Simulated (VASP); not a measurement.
# TiTeS (P3m1) in VASP: single point with PBEsol+U

Aim: the single point of TiTeS with PBEsol+U.

Everything below comes from runs of VASP 6.6.1. Logs are shortened: lines on timing, memory, paths and dates and some standing lists are left out, and cuts for length are marked.

### 1 The cell of the first run

Symmetry: P3m1, No. 156, trigonal system. Conventional cell: a = 3.604 Å, b = 3.604 Å, c = 6.526 Å, α = 90.00°, β = 90.00°, γ = 120.00°. Within 3.2 Å of Ti (site symmetry 3m) lie 3 S at 2.41 Å and 3 Te at 2.80 Å. Te (site symmetry 3m) has 3 Ti at 2.80 Å and 6 Te at 3.60 Å and 3 S at 3.72 Å within 3.8 Å. S (site symmetry 3m) has 3 Ti at 2.41 Å within 3.2 Å.

### 2 Single point, PBEsol+U

INCAR

```
PREC = Accurate
ENCUT = 500
EDIFF = 1E-6
ISMEAR = -1
SIGMA = 0.05
LREAL = False
LASPH = True
NELM = 200
ALGO = Normal
ISIF = 2
LWAVE = False
LCHARG = False
LMAXMIX = 4
LDAU = True
LDAUTYPE = 2
LDAUL = 2 -1 -1
LDAUU = 5 0 0
LDAUJ = 0 0 0
LDAUPRINT = 1
GGA = PS
NBANDS = 19
GGA_COMPAT = False
```

KPOINTS

```
regular mesh
0
Gamma
  6 6 4
```

POSCAR

```
TiTeS
1.0
    3.6035010000      0.0000000000      0.0000000000
   -1.8017510000      3.1207240000      0.0000000000
    0.0000000000      0.0000000000      6.5255860000
Ti Te S
1 1 1
Direct
    0.3333333333      0.6666666667      0.0332650000
    0.0000000000      0.0000000000      0.7470100000
    0.6666666667      0.3333333333      0.2197240000
```

Potentials or basis: VASP PAW PBE potentials, release 64 (Ti_sv, Te, S).

On the command line:

```console
$ cat potpaw_PBE.64/Ti_sv/POTCAR potpaw_PBE.64/Te/POTCAR potpaw_PBE.64/S/POTCAR > POTCAR
$ mpirun -np 1 vasp_std > vasp.out
```

OUTCAR:

```text
PREC = Accurate
   ENCUT = 500
   EDIFF = 1E-6
   ISMEAR = -1
   LREAL = False
   LASPH = True
   NELM = 200
   ISIF = 2
   GGA = PS

 ion  position               nearest neighbor table
   1  0.333  0.667  0.033-   3 2.41   3 2.41   3 2.41   2 2.80   2 2.80   2 2.80
   2  0.000  0.000  0.747-   1 2.80   1 2.80   1 2.80
   3  0.667  0.333  0.220-   1 2.41   1 2.41   1 2.41

  LATTYP: Found a hexagonal cell.
 ALAT       =     3.6035010000
 C/A-ratio  =     1.8109016759

  Lattice vectors:

 A1 = (   3.6035010000,   0.0000000000,   0.0000000000)
 A2 = (  -1.8017510000,   3.1207240000,   0.0000000000)
 A3 = (   0.0000000000,   0.0000000000,   6.5255860000)

Analysis of symmetry for initial positions (statically):
=====================================================================
 Subroutine PRICEL returns:
 Original cell was already a primitive cell.

 Routine SETGRP: Setting up the symmetry group for a
 hexagonal supercell.

 Subroutine GETGRP returns: Found  6 space group operations
 (whereof  6 operations were pure point group operations)
 out of a pool of 24 trial point group operations.

The static configuration has the point symmetry C_3v.

Analysis of symmetry for dynamics (positions and initial velocities):
=====================================================================
 Subroutine PRICEL returns:
 Original cell was already a primitive cell.

 Routine SETGRP: Setting up the symmetry group for a
 hexagonal supercell.

 Subroutine GETGRP returns: Found  6 space group operations
 (whereof  6 operations were pure point group operations)
 out of a pool of 24 trial point group operations.

The dynamic configuration has the point symmetry C_3v.

 Subroutine INISYM returns: Found  6 space group operations
 (whereof  6 operations are pure point group operations),
 and found     1 'primitive' translations

----------------------------------------------------------------------------------------

                                     Primitive cell

  volume of cell :      73.3837

  direct lattice vectors                    reciprocal lattice vectors
     3.603501000  0.000000000  0.000000000     0.277507901  0.160219276  0.000000000
    -1.801751000  3.120724000  0.000000000     0.000000000  0.320438462  0.000000000
     0.000000000  0.000000000  6.525586000     0.000000000  0.000000000  0.153242942

  length of vectors
     3.603501000  3.603501762  6.525586000     0.320438530  0.320438462  0.153242942

  position of ions in fractional coordinates (direct lattice)
     0.333333333  0.666666667  0.033265000
     0.000000000  0.000000000  0.747010000
     0.666666667  0.333333333  0.219724000

  ion indices of the primitive-cell ions
   primitive index   ion index
                 1           1
                 2           2
                 3           3

----------------------------------------------------------------------------------------

 KPOINTS: regular mesh

Automatic generation of k-mesh.
 Grid dimensions read from file:
 generate k-points for:    6    6    4

 Generating k-lattice:

  Cartesian coordinates                     Fractional coordinates (reciprocal lattice)
     0.046251317  0.026703213  0.000000000     0.166666667 -0.000000000  0.000000000
     0.000000000  0.053406410  0.000000000     0.000000000  0.166666667  0.000000000
     0.000000000  0.000000000  0.038310736     0.000000000  0.000000000  0.250000000

  Length of vectors
     0.053406422  0.053406410  0.038310736

  Shift w.r.t. Gamma in fractional coordinates (k-lattice)
[... 37 lines left out ...]
   dimension x,y,z NGXF=    56 NGYF=   56 NGZF=   96
   ions per type =               1   1   1
   NGX,Y,Z   is equivalent  to a cutoff of  12.92, 12.92, 12.23 a.u.
   NGXF,Y,Z  is equivalent  to a cutoff of  25.84, 25.84, 24.46 a.u.
 SYSTEM =  unknown system
   PREC   = accura    normal or accurate (medium, high low for compatibility)
   ISTART =      0    job   : 0-new  1-cont  2-samecut
   ICHARG =      2    charge: 1-file 2-atom 10-const
   ISPIN  =      1    spin polarized calculation?
   LNONCOLLINEAR =      F non collinear calculations
   LSORBIT =      F    spin-orbit coupling
   LASPH  =      T    aspherical Exc in radial PAW
   ENCUT  =  500.0 eV  36.75 Ry    6.06 a.u.   6.57  6.57 11.90*2*pi/ulx,y,z
   NELM   =    200;   NELMIN=  2; NELMDL= -5     # of ELM steps
   EDIFF  = 0.1E-05   stopping-criterion for ELM
   LREAL  =      F    real-space projection
   EDIFFG = 0.1E-04   stopping-criterion for IOM
   NSW    =      0    number of steps for IOM
   IBRION =     -1    ionic relax: 0-MD 1-quasi-New 2-CG
   NFREE  =      0    steps in history (QN), initial steepest desc. (CG)
   ISIF   =      2    stress and relaxation
   ISYM   =      2    0-nonsym 1-usesym 2-fastsym
   POTIM  = 0.5000    time-step for ionic-motion
   TEBEG  =    0.0;   TEEND  =   0.0 temperature during run
   PSTRESS=    0.0 pullay stress
   NELECT =      24.0000    total number of electrons
   NUPDOWN=      -1.0000    fix difference up-down
   EMIN   =  10.00;   EMAX   =-10.00  energy-range for DOS
   EFERMI =   0.00;   METHOD = LEGACY
   ISMEAR =    -1;   SIGMA  =   0.05  broadening in eV -4-tet -1-fermi 0-gaus
   EFERMI_NEDOS =   21; number of points for ismear=-14 and -15
   IALGO  =     38    algorithm
   IMIX   =      4    mixing-type and parameters
     AMIX     =   0.40;   BMIX     =  1.00
     AMIX_MAG =   1.60;   BMIX_MAG =  1.00
  volume/ion in A,a.u.               =      24.46       165.07
  Fermi-wavevector in a.u.,A,eV,Ry     =   1.127921  2.131462 17.309415  1.272206
  Thomas-Fermi vector in A             =   2.264609
   LORBIT       =      0    0 simple, 1 ext, 2 COOP (PROOUT), +10 PAW based schemes
 LDA+U is selected, type is set to LDAUTYPE =  2
   angular momentum for each species LDAUL =     2   -1   -1
   U (eV)           for each species LDAUU =   5.0  0.0  0.0
   J (eV)           for each species LDAUJ =   0.0  0.0  0.0
   GGA     = PS    functional components
   LHFCALC =     F    Hartree Fock is set to
   AEXX    =    0.0000 exact exchange contribution
   IVDW    =     0    specifies the selected vdW correction
   LEPSILON=     F    determine dielectric tensor
   LRPA    =     F    only Hartree local field effects (RPA)
 non-spin polarized calculation
  energy-cutoff  :      500.00
  volume of cell :       73.38
 maximum number of plane-waves:      1907
 NGX is ok and might be reduce to    28
   NGX = 13   NGY = 13   NGZ = 23

atom =   1  type =  1  l = 2

 onsite density matrix

spin component  1

  0.1404 -0.0000  0.0000 -0.0772  0.0000
 -0.0000  0.2401 -0.0000 -0.0000 -0.0772
  0.0000 -0.0000  0.0841 -0.0000  0.0000
 -0.0772 -0.0000 -0.0000  0.2401  0.0000
  0.0000 -0.0772  0.0000  0.0000  0.1404

spin component  2

  0.1404 -0.0000  0.0000 -0.0772  0.0000
 -0.0000  0.2401 -0.0000 -0.0000 -0.0772
  0.0000 -0.0000  0.0841 -0.0000  0.0000
 -0.0772 -0.0000 -0.0000  0.2401  0.0000
  0.0000 -0.0772  0.0000  0.0000  0.1404

 occupancies and eigenvectors

  o =  0.0841  v =  0.0000  0.0000 -1.0000  0.0000  0.0000  0.0000  0.0000  0.0000  0.0000  0.0000      0.0000  0.0000  0.0000  0.0000  0.0000  0.0000  0.0000  0.0000  0.0000  0.0000
  o =  0.0841  v =  0.0000  0.0000  0.0000  0.0000  0.0000  0.0000  0.0000 -1.0000  0.0000  0.0000      0.0000  0.0000  0.0000  0.0000  0.0000  0.0000  0.0000  0.0000  0.0000  0.0000
  o =  0.0984  v =  0.8247  0.1644  0.0000  0.4490  0.3019  0.0000  0.0000  0.0000  0.0000  0.0000      0.0000  0.0000  0.0000  0.0000  0.0000  0.0000  0.0000  0.0000  0.0000  0.0000
  o =  0.0984  v =  0.0000  0.0000  0.0000  0.0000  0.0000  0.8247  0.1644  0.0000  0.4490  0.3019      0.0000  0.0000  0.0000  0.0000  0.0000  0.0000  0.0000  0.0000  0.0000  0.0000
  o =  0.0984  v = -0.3019  0.4490  0.0000 -0.1644  0.8247  0.0000  0.0000  0.0000  0.0000  0.0000      0.0000  0.0000  0.0000  0.0000  0.0000  0.0000  0.0000  0.0000  0.0000  0.0000
  o =  0.0984  v =  0.0000  0.0000  0.0000  0.0000  0.0000 -0.3019  0.4490  0.0000 -0.1644  0.8247      0.0000  0.0000  0.0000  0.0000  0.0000  0.0000  0.0000  0.0000  0.0000  0.0000
  o =  0.2821  v =  0.0000  0.0000  0.0000  0.0000  0.0000 -0.4490  0.3019 -0.0000  0.8247 -0.1644      0.0000  0.0000  0.0000  0.0000  0.0000  0.0000  0.0000  0.0000  0.0000  0.0000
  o =  0.2821  v = -0.4490  0.3019 -0.0000  0.8247 -0.1644  0.0000  0.0000  0.0000  0.0000  0.0000      0.0000  0.0000  0.0000  0.0000  0.0000  0.0000  0.0000  0.0000  0.0000  0.0000
  o =  0.2821  v =  0.1644  0.8247 -0.0000 -0.3019 -0.4490  0.0000  0.0000  0.0000  0.0000  0.0000      0.0000  0.0000  0.0000  0.0000  0.0000  0.0000  0.0000  0.0000  0.0000  0.0000
  o =  0.2821  v =  0.0000  0.0000  0.0000  0.0000  0.0000  0.1644  0.8247 -0.0000 -0.3019 -0.4490      0.0000  0.0000  0.0000  0.0000  0.0000  0.0000  0.0000  0.0000  0.0000  0.0000

 number of electron      24.0000001 magnetization

 Free energy of the ion-electron system (eV)
  ---------------------------------------------------
  ext. energy  EPLUGINS =         0.00000000
  ---------------------------------------------------
  free energy    TOTEN  =       -15.86105371 eV

  energy without entropy =      -15.85012207  energy(sigma->0) =      -15.85558789

 E-fermi :   6.2127     XC(G=0):  -9.7199

 val. band max:        6.1640038162   @ k =   0.5000   0.0000   0.5000
 cond. band min:       6.2294002146   @ k =   0.5000   0.0000   0.2500
 fundamental gap:      0.0653963984
 Fermi energy:         6.2126862422

 k-point     1 :       0.0000    0.0000    0.0000
  band No.  band energies     occupation
      1     -53.0071      2.00000
      2     -29.3038      2.00000
      3     -29.3038      2.00000
      4     -29.2424      2.00000
      5      -7.7912      2.00000
      6      -5.9174      2.00000
[... 505 lines left out ...]
      6      -4.3600      2.00000
[... 11 lines left out ...]
     18      11.8188      0.00000
     19      11.9278      0.00000

------------------------ aborting loop because EDIFF is reached ----------------------------------------

  FORCE on cell =-STRESS in cart. coord.  units (eV):
  Direction    XX          YY          ZZ          XY          YZ          ZX
  --------------------------------------------------------------------------------------
  -------------------------------------------------------------------------------------
  Total        0.3806996      0.3806998      0.4951435     -0.0000001      0.0000000      0.0000000
  in kB        8.3117700      8.3117731     10.8104097     -0.0000013      0.0000000      0.0000000
  external PRESSURE =       9.1446509 kB  Pullay stress =       0.0000000 kB

 VOLUME and BASIS-vectors are now :
 -----------------------------------------------------------------------------
  energy-cutoff  :      500.00
  volume of cell :       73.38
      direct lattice vectors                 reciprocal lattice vectors
     3.603501000  0.000000000  0.000000000     0.277507901  0.160219276  0.000000000
    -1.801751000  3.120724000  0.000000000     0.000000000  0.320438462  0.000000000
     0.000000000  0.000000000  6.525586000     0.000000000  0.000000000  0.153242942

 POSITION                                       TOTAL-FORCE (eV/Angst)
 -----------------------------------------------------------------------------------
     -0.00000      2.08048      0.21707         0.000000      0.000000     -0.375674
      0.00000      0.00000      4.87468         0.000000      0.000000     -0.076592
      1.80175      1.04024      1.43383        -0.000000      0.000000      0.452266
 -----------------------------------------------------------------------------------
    total drift:                               -0.000001     -0.000002     -0.000306

  FREE ENERGIE OF THE ION-ELECTRON SYSTEM (eV)
  ---------------------------------------------------
  free  energy   TOTEN  =       -15.8610537137 eV

  energy  without entropy=      -15.8501220747  energy(sigma->0) =      -15.85558789
```

It took 34 s on 1 thread of Intel Xeon (Emerald Rapids), shared host; peak memory 0.2 GiB.

What came out:

```
Free energy            : -15.8611 eV
Pressure               : 0.9 GPa
Largest force          : 0.452 eV/Å
Band gap on the k mesh : zero (bands 12 and 13 overlap by 0.26 eV)
```

Forces on the atoms (eV/Å):
```
Ti   0.000  0.000 -0.376
Te   0.000  0.000 -0.077
S    0.000  0.000  0.452
```

Levels at points of the mesh, in eV from the Fermi level:
| k point | band 9 | band 10 | band 11 | band 12 | band 13 | band 14 | band 15 | band 16 |
| --- | --- | --- | --- | --- | --- | --- | --- | --- |
| (0.00, 0.00, 0.00) | -3.50 | -1.35 | 0.21 | 0.21 | 0.58 | 0.58 | 1.12 | 3.03 |
| (0.50, 0.00, 0.00) | -3.54 | -3.52 | -2.73 | -1.37 | 0.06 | 1.32 | 1.59 | 2.25 |
| (0.00, 0.00, 0.50) | -3.49 | -3.05 | 0.18 | 0.18 | 0.52 | 0.52 | 1.37 | 3.19 |
| (0.50, 0.00, 0.50) | -3.55 | -3.22 | -2.21 | -1.27 | -0.05 | 1.31 | 1.55 | 2.55 |

Eigenvalues of the final occupation matrices:
| site | spin | trace | eigenvalues |
| --- | --- | --- | --- |
| site 1 d | 1 | 0.85 | 0.08 0.10 0.10 0.28 0.28 |
| site 1 d | 2 | 0.85 | 0.08 0.10 0.10 0.28 0.28 |

Caveat: the PAW data sets were made with another functional, which shifts forces and pressure a little; spin-orbit coupling is left out, which moves the levels of the heavy elements; this functional lacks dispersion, which binds layers or chains, so the pressure and a relaxed spacing across them are unreliable; U without spin polarisation on a metal has little footing.

The gap in the log of VASP goes by the Fermi energy; the results here count the filled bands.